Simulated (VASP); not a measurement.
## La7P8 (a cell with a defect): single point with PBE

Crystal: La7P8 (a cell with a defect).

```
La P
1.0
     0.00000    6.04305    6.04305
     6.04305    0.00000    6.04305
     6.04305    6.04305    0.00000
La P
7 8
Direct
  0.00702 0.98119 0.00757
  0.01410 0.00114 0.49974
  0.56998 0.50102 0.99978
  0.00704 0.50893 0.47992
  0.49512 0.02096 0.99185
  0.48942 0.00107 0.49977
  0.49502 0.49321 0.51966
  0.26063 0.25499 0.24586
  0.23482 0.24774 0.74640
  0.26730 0.74695 0.24555
  0.26052 0.74726 0.75356
  0.74673 0.21481 0.28602
  0.75894 0.25531 0.75391
  0.72810 0.75446 0.25311
  0.74672 0.78736 0.71351
```

| Property | Result |
| --- | --- |
| Program | VASP 6.6.1 |
| Task | single point |
| Functional | PBE |
| Potentials or basis | VASP PAW PBE potentials, release 64 (La, P) |
| Cutoff | 520 eV |
| k mesh | 2 × 2 × 2 |
| Occupations | gaussian, width 0.1 eV |
| Spin | no spin polarisation |

```
Pressure               : 0.0 GPa
Largest force          : 1.066 eV/Å
Band gap on the k mesh : none (metal or under the smearing width)
```

Forces on the atoms (eV/Å):
```
La   0.073 -0.017  0.103
La  -0.004 -0.017 -0.016
La   0.005 -0.756 -0.751
La   0.072  0.102 -0.020
La  -0.071  0.102 -0.028
La   0.000  0.109  0.109
La  -0.072 -0.025  0.103
P   -0.002  0.130  0.146
P   -0.127  0.117  0.115
P    0.122 -0.059 -0.059
P   -0.001  0.148  0.131
P    0.000 -0.131  0.238
P   -0.121 -0.058 -0.059
P    0.126  0.117  0.117
P    0.000  0.238 -0.130
```

Stress tensor (GPa, compression positive):
```
-0.40  0.00  0.00
 0.00  0.18 -0.26
 0.00 -0.26  0.17
```

Levels at points of the mesh, in eV from the Fermi level:
| k point | band 56 | band 57 | band 58 | band 59 | band 60 | band 61 |
| --- | --- | --- | --- | --- | --- | --- |
| (0.00, 0.00, 0.00) | -0.13 | -0.09 | 0.10 | 0.14 | 0.17 | 0.39 |
| (0.50, 0.00, 0.00) | -0.84 | -0.78 | -0.70 | 0.08 | 0.08 | 1.58 |
| (0.00, 0.50, 0.00) | -0.79 | -0.73 | -0.68 | 0.05 | 0.24 | 1.48 |
| (0.00, 0.00, 0.50) | -0.79 | -0.73 | -0.68 | 0.05 | 0.24 | 1.48 |
| (0.50, 0.50, 0.50) | -0.84 | -0.78 | -0.70 | 0.08 | 0.08 | 1.58 |
| (0.50, 0.50, 0.00) | -0.48 | -0.19 | -0.15 | -0.11 | 0.07 | 0.75 |
| (0.00, 0.50, 0.50) | -0.57 | -0.28 | -0.15 | -0.14 | -0.12 | 0.83 |
| (0.50, 0.00, 0.50) | -0.48 | -0.19 | -0.15 | -0.12 | 0.07 | 0.75 |

It took 31 min on 1 thread of Intel(R) Xeon(R) 6975P-C (Granite Rapids) (shared host), peak memory 0.65 GiB.

Caveat: the k mesh is coarse (spacing up to 0.45 Å⁻¹), so the values aren't converged. The run has no spin-orbit coupling, so splittings on La are missing.
